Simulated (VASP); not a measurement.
# InAg (P2/m) in VASP: single point with PBEsol

Aim: the single point of InAg with PBEsol.

Everything below comes from runs of VASP 6.6.1. Logs are shortened: lines on timing, memory, paths and dates and some standing lists are left out, and cuts for length are marked.

### Step 1. The cell of the first run

The structure is monoclinic, space group P2/m (No. 10). The conventional cell has a = 4.843 Å, b = 3.424 Å, c = 4.843 Å, α = 90.00°, β = 90.00°, γ = 90.00°. In (site symmetry m) has 8 Ag at 2.90 to 3.04 Å and 5 In at 3.03 to 3.65 Å within 3.8 Å. Ag (site symmetry m) has 5 Ag at 2.87 to 3.75 Å and 8 In at 2.90 to 3.04 Å within 3.8 Å.

### Step 2. Single point, PBEsol (mode frozen in, largest shift 0.32 Å)

Contents of INCAR:

```
SYSTEM = InAg
PREC = Accurate ; ENCUT = 520
EDIFF = 1E-6 ; ISMEAR = 1
SIGMA = 0.2 ; LREAL = .False.
LASPH = .True. ; NELM = 100
ALGO = Fast ; ISIF = 2
LWAVE = .False. ; LCHARG = .False.
GGA = PS ; NBANDS = 32
```

Contents of KPOINTS:

```
Automatic mesh
0
Gamma
  12 10 10
  0 0 0
```

Contents of POSCAR:

```
InAg
1.0
   -3.4242816456      0.0000000000      0.0000000000
    0.0000000000     -3.4242816456     -3.4242816456
    0.0000000000     -3.4242816456      3.4242816456
In Ag
2 2
Direct
    0.5000000000      0.0443089146      0.4851172292
    0.5000000000      0.4556910854      0.0148827708
    1.0000000000      0.5626401918      0.5210400012
    1.0000000000     -0.0626401918     -0.0210400012
```

Potentials or basis: VASP PAW PBE potentials, release 64 (In_d, Ag).

Run with:

```
$ cat potpaw_PBE.64/In_d/POTCAR potpaw_PBE.64/Ag/POTCAR > POTCAR
$ mpirun -np 1 vasp_std > vasp.out
```

OUTCAR:

```text
SYSTEM = InAg
   PREC = Accurate
   ENCUT = 520
   EDIFF = 1E-6
   ISMEAR = 1
   LREAL = .False.
   LASPH = .True.
   NELM = 100
   ISIF = 2
   GGA = PS

 ion  position               nearest neighbor table
   1  0.500  0.044  0.485-   3 2.90   3 2.90   4 2.99   4 2.99   2 3.03   4 3.03   4 3.03   3 3.04
                             3 3.04   2 3.25   2 3.65   2 3.83
   2  0.500  0.456  0.015-   4 2.90   4 2.90   3 2.99   3 2.99   1 3.03   3 3.03   3 3.03   4 3.04
                             4 3.04   1 3.25   1 3.65   1 3.83
   3  0.000  0.563  0.521-   4 2.87   1 2.90   1 2.90   2 2.99   2 2.99   2 3.03   2 3.03   1 3.04
                             1 3.04   4 3.19
   4  0.000  0.937  0.979-   3 2.87   2 2.90   2 2.90   1 2.99   1 2.99   1 3.03   1 3.03   2 3.04
                             2 3.04   3 3.19

  LATTYP: Found a simple tetragonal cell.
 ALAT       =     4.8426655446
 C/A-ratio  =     0.7071067812

  Lattice vectors:

 A1 = (   0.0000000000,  -3.4242816456,  -3.4242816456)
 A2 = (   0.0000000000,  -3.4242816456,   3.4242816456)
 A3 = (  -3.4242816456,   0.0000000000,   0.0000000000)

Analysis of symmetry for initial positions (statically):
=====================================================================
 Subroutine PRICEL returns:
 Original cell was already a primitive cell.

 Routine SETGRP: Setting up the symmetry group for a
 simple tetragonal supercell.

 Subroutine GETGRP returns: Found  4 space group operations
 (whereof  2 operations were pure point group operations)
 out of a pool of 16 trial point group operations.

The static configuration has the point symmetry C_1h.
 The point group associated with its full space group is C_2h.

Analysis of symmetry for dynamics (positions and initial velocities):
=====================================================================
 Subroutine PRICEL returns:
 Original cell was already a primitive cell.

 Routine SETGRP: Setting up the symmetry group for a
 simple tetragonal supercell.

 Subroutine GETGRP returns: Found  4 space group operations
 (whereof  2 operations were pure point group operations)
 out of a pool of 16 trial point group operations.

The dynamic configuration has the point symmetry C_1h.
 The point group associated with its full space group is C_2h.

 Subroutine INISYM returns: Found  4 space group operations
 (whereof  2 operations are pure point group operations),
 and found     1 'primitive' translations

----------------------------------------------------------------------------------------

                                     Primitive cell

  volume of cell :      80.3042

  direct lattice vectors                    reciprocal lattice vectors
    -3.424281646  0.000000000  0.000000000    -0.292032053  0.000000000  0.000000000
     0.000000000 -3.424281646 -3.424281646     0.000000000 -0.146016027 -0.146016027
     0.000000000 -3.424281646  3.424281646     0.000000000 -0.146016027  0.146016027

  length of vectors
     3.424281646  4.842665545  4.842665545     0.292032053  0.206497845  0.206497845

  position of ions in fractional coordinates (direct lattice)
     0.500000000  0.044308915  0.485117229
     0.500000000  0.455691085  0.014882771
     0.000000000  0.562640192  0.521040001
     0.000000000  0.937359808  0.978959999

  ion indices of the primitive-cell ions
   primitive index   ion index
                 1           1
                 2           2
                 3           3
                 4           4

----------------------------------------------------------------------------------------

 KPOINTS: Automatic mesh

Automatic generation of k-mesh.
 Grid dimensions read from file:
 generate k-points for:   12   10   10

 Generating k-lattice:

  Cartesian coordinates                     Fractional coordinates (reciprocal lattice)
    -0.024336004  0.000000000  0.000000000     0.083333333  0.000000000  0.000000000
     0.000000000 -0.014601603 -0.014601603     0.000000000  0.100000000  0.000000000
     0.000000000 -0.014601603  0.014601603     0.000000000  0.000000000  0.100000000

  Length of vectors
     0.024336004  0.020649785  0.020649785

  Shift w.r.t. Gamma in fractional coordinates (k-lattice)
     0.000000000  0.000000000  0.000000000

 Subroutine IBZKPT returns following result:
 ===========================================

 Found    364 irreducible k-points:

 Following reciprocal coordinates:
            Coordinates               Weight
  0.000000  0.000000  0.000000      1.000000
  0.083333  0.000000  0.000000      2.000000
  0.166667  0.000000  0.000000      2.000000
  0.250000  0.000000  0.000000      2.000000
  0.333333  0.000000  0.000000      2.000000
  0.416667  0.000000  0.000000      2.000000
[... 16 lines left out ...]
  0.000000  0.000000  0.200000      2.000000
  0.083333  0.200000  0.000000      4.000000
 [... further k-points ...]
   k-points           NKPTS =    364   k-points in BZ     NKDIM =    364   number of bands    NBANDS=     32
   number of dos      NEDOS =    301   number of ions     NIONS =      4
   total plane-waves  NPLWV =  36288
   dimension x,y,z NGX =    28 NGY =   36 NGZ =   36
   dimension x,y,z NGXF=    56 NGYF=   72 NGZF=   72
   ions per type =               2   2
   NGX,Y,Z   is equivalent  to a cutoff of  13.59, 12.36, 12.36 a.u.
   NGXF,Y,Z  is equivalent  to a cutoff of  27.19, 24.72, 24.72 a.u.
 SYSTEM =  InAg
   PREC   = accura    normal or accurate (medium, high low for compatibility)
   ISTART =      0    job   : 0-new  1-cont  2-samecut
   ICHARG =      2    charge: 1-file 2-atom 10-const
   ISPIN  =      1    spin polarized calculation?
   LNONCOLLINEAR =      F non collinear calculations
   LSORBIT =      F    spin-orbit coupling
   LASPH  =      T    aspherical Exc in radial PAW
   ENCUT  =  520.0 eV  38.22 Ry    6.18 a.u.   6.37  9.00  9.00*2*pi/ulx,y,z
   NELM   =    100;   NELMIN=  2; NELMDL= -5     # of ELM steps
   EDIFF  = 0.1E-05   stopping-criterion for ELM
   LREAL  =      F    real-space projection
   EDIFFG = 0.1E-04   stopping-criterion for IOM
   NSW    =      0    number of steps for IOM
   IBRION =     -1    ionic relax: 0-MD 1-quasi-New 2-CG
   NFREE  =      0    steps in history (QN), initial steepest desc. (CG)
   ISIF   =      2    stress and relaxation
   ISYM   =      2    0-nonsym 1-usesym 2-fastsym
   POTIM  = 0.5000    time-step for ionic-motion
   TEBEG  =    0.0;   TEEND  =   0.0 temperature during run
   PSTRESS=    0.0 pullay stress
   NELECT =      48.0000    total number of electrons
   NUPDOWN=      -1.0000    fix difference up-down
   EMIN   =  10.00;   EMAX   =-10.00  energy-range for DOS
   EFERMI =   0.00;   METHOD = LEGACY
   ISMEAR =     1;   SIGMA  =   0.20  broadening in eV -4-tet -1-fermi 0-gaus
   EFERMI_NEDOS =   21; number of points for ismear=-14 and -15
   IALGO  =     68    algorithm
   IMIX   =      4    mixing-type and parameters
     AMIX     =   0.40;   BMIX     =  1.00
     AMIX_MAG =   1.60;   BMIX_MAG =  1.00
  volume/ion in A,a.u.               =      20.08       135.48
  Fermi-wavevector in a.u.,A,eV,Ry     =   1.379037  2.606001 25.874767  1.901742
  Thomas-Fermi vector in A             =   2.504043
   LORBIT       =      0    0 simple, 1 ext, 2 COOP (PROOUT), +10 PAW based schemes
   GGA     = PS    functional components
   LHFCALC =     F    Hartree Fock is set to
   AEXX    =    0.0000 exact exchange contribution
   IVDW    =     0    specifies the selected vdW correction
   LEPSILON=     F    determine dielectric tensor
   LRPA    =     F    only Hartree local field effects (RPA)
 non-spin polarized calculation
 RMM-DIIS sequential band-by-band and
 Methfessel and Paxton  Order N= 1 SIGMA  =   0.20
  energy-cutoff  :      520.00
  volume of cell :       80.30
 maximum number of plane-waves:      2216
 NGX is ok and might be reduce to    28
   NGX = 13   NGY = 19   NGZ = 19

 number of electron      48.0000009 magnetization

 Free energy of the ion-electron system (eV)
  ---------------------------------------------------
  ext. energy  EPLUGINS =         0.00000000
  ---------------------------------------------------
  free energy    TOTEN  =       -12.50616522 eV

  energy without entropy =      -12.50559859  energy(sigma->0) =      -12.50597634

 E-fermi :   8.8539     XC(G=0): -11.6158

 val. band max:        8.8528779368   @ k =   0.0000   0.1000   0.2000
 cond. band min:       8.8540984566   @ k =   0.1667   0.4000   0.0000
 fundamental gap:      0.0012205198
 Fermi energy:         8.8539255729

 k-point     1 :       0.0000    0.0000    0.0000
  band No.  band energies     occupation
      1      -6.0351      2.00000
      2      -5.9741      2.00000
      3      -5.9538      2.00000
      4      -5.8170      2.00000
      5      -5.8104      2.00000
      6      -5.7755      2.00000
[... 24 lines left out ...]
     31      17.1138      0.00000
     32      17.1487      0.00000

 k-point     2 :       0.0833    0.0000    0.0000
  band No.  band energies     occupation
      1      -6.0298      2.00000
      2      -5.9615      2.00000
      3      -5.9505      2.00000
      4      -5.8180      2.00000
      5      -5.7979      2.00000
      6      -5.7826      2.00000
[... 24 lines left out ...]
     31      16.6343      0.00000
     32      17.7877      0.00000

 k-point     3 :       0.1667    0.0000    0.0000
  band No.  band energies     occupation
      1      -6.0196      2.00000
      2      -5.9416      2.00000
      3      -5.9228      2.00000
      4      -5.8385      2.00000
      5      -5.8021      2.00000
      6      -5.7468      2.00000
[... 24 lines left out ...]
     31      16.3034      0.00000
     32      17.0962      0.00000

 k-point     4 :       0.2500    0.0000    0.0000
  band No.  band energies     occupation
      1      -6.0100      2.00000
      2      -5.9295      2.00000
      3      -5.8694      2.00000
      4      -5.8630      2.00000
      5      -5.8284      2.00000
      6      -5.7381      2.00000
[... 24 lines left out ...]
     31      15.5723      0.00000
     32      16.0065      0.00000

 k-point     5 :       0.3333    0.0000    0.0000
  band No.  band energies     occupation
      1      -6.0018      2.00000
      2      -5.9174      2.00000
      3      -5.8948      2.00000
      4      -5.8545      2.00000
      5      -5.8078      2.00000
      6      -5.7584      2.00000
[... 584 lines left out ...]
     31      15.4343      0.00000
     32      15.8271      0.00000

 k-point    22 :       0.0000    0.2000    0.0000
  band No.  band energies     occupation
      1      -6.0129      2.00000
      2      -5.9592      2.00000
      3      -5.9243      2.00000
      4      -5.8240      2.00000
      5      -5.8023      2.00000
      6      -5.7642      2.00000
[... 24 lines left out ...]
     31      17.7234      0.00000
     32      18.0244      0.00000

 k-point    23 :       0.0000    0.0000    0.2000
  band No.  band energies     occupation
      1      -6.0192      2.00000
      2      -5.9659      2.00000
      3      -5.9026      2.00000
      4      -5.8215      2.00000
      5      -5.8050      2.00000
      6      -5.7703      2.00000
[... 24 lines left out ...]
     31      17.7552      0.00000
     32      17.8928      0.00000

 k-point    24 :       0.0833    0.2000    0.0000
  band No.  band energies     occupation
      1      -6.0062      2.00000
      2      -5.9493      2.00000
      3      -5.9210      2.00000
      4      -5.8102      2.00000
      5      -5.8053      2.00000
      6      -5.7718      2.00000
[... 24 lines left out ...]
     31      17.9587      0.00000
     32      18.0044      0.00000

 [... further k-points ...]
[... 5 lines left out ...]
  --------------------------------------------------------------------------------------
  -------------------------------------------------------------------------------------
  Total       -0.6139506      0.5004033      0.1055394      0.0000000      0.4258569      0.0000000
  in kB      -12.2491398      9.9837187      2.1056526      0.0000000      8.4964181      0.0000000
  external PRESSURE =      -0.0532562 kB  Pullay stress =       0.0000000 kB

 VOLUME and BASIS-vectors are now :
 -----------------------------------------------------------------------------
  energy-cutoff  :      520.00
  volume of cell :       80.30
      direct lattice vectors                 reciprocal lattice vectors
    -3.424281646  0.000000000  0.000000000    -0.292032053  0.000000000  0.000000000
     0.000000000 -3.424281646 -3.424281646     0.000000000 -0.146016027 -0.146016027
     0.000000000 -3.424281646  3.424281646     0.000000000 -0.146016027  0.146016027

 POSITION                                       TOTAL-FORCE (eV/Angst)
 -----------------------------------------------------------------------------------
     -1.71214     -1.81290      1.50945         0.000000     -0.066803      0.001897
     -1.71214     -1.61138     -1.50945         0.000000      0.066803     -0.001897
      0.00000     -3.71083     -0.14245         0.000000      0.099595     -0.060701
      0.00000     -6.56202      0.14245         0.000000     -0.099595      0.060701
 -----------------------------------------------------------------------------------
    total drift:                               -0.000000     -0.000000      0.000000

  FREE ENERGIE OF THE ION-ELECTRON SYSTEM (eV)
  ---------------------------------------------------
  free  energy   TOTEN  =       -12.5061652172 eV

  energy  without entropy=      -12.5055985894  energy(sigma->0) =      -12.50597634
```

Run time: 9.5 min. Hardware: 1 thread of AMD EPYC 9R45 (Zen 5), shared host; peak memory 0.78 GiB.

Results:

| Item | Value |
| --- | --- |
| Free energy | -12.5062 eV |
| Pressure | 0.0 GPa |
| Largest force | 0.117 eV/Å |
| Band gap on the k mesh | zero (band 24 reaches 10.71 eV, above the bottom of band 25 at 7.49 eV) |

Forces on the atoms (eV/Å):
```
In   0.000 -0.067  0.002
In   0.000  0.067 -0.002
Ag   0.000  0.100 -0.061
Ag   0.000 -0.100  0.061
```

Caveat: the cell differs from its parent crystal (mode frozen in, largest shift 0.32 Å); the PAW data sets were made with another functional, which shifts forces and pressure a little; spin-orbit coupling is left out, which moves the levels of the heavy elements.
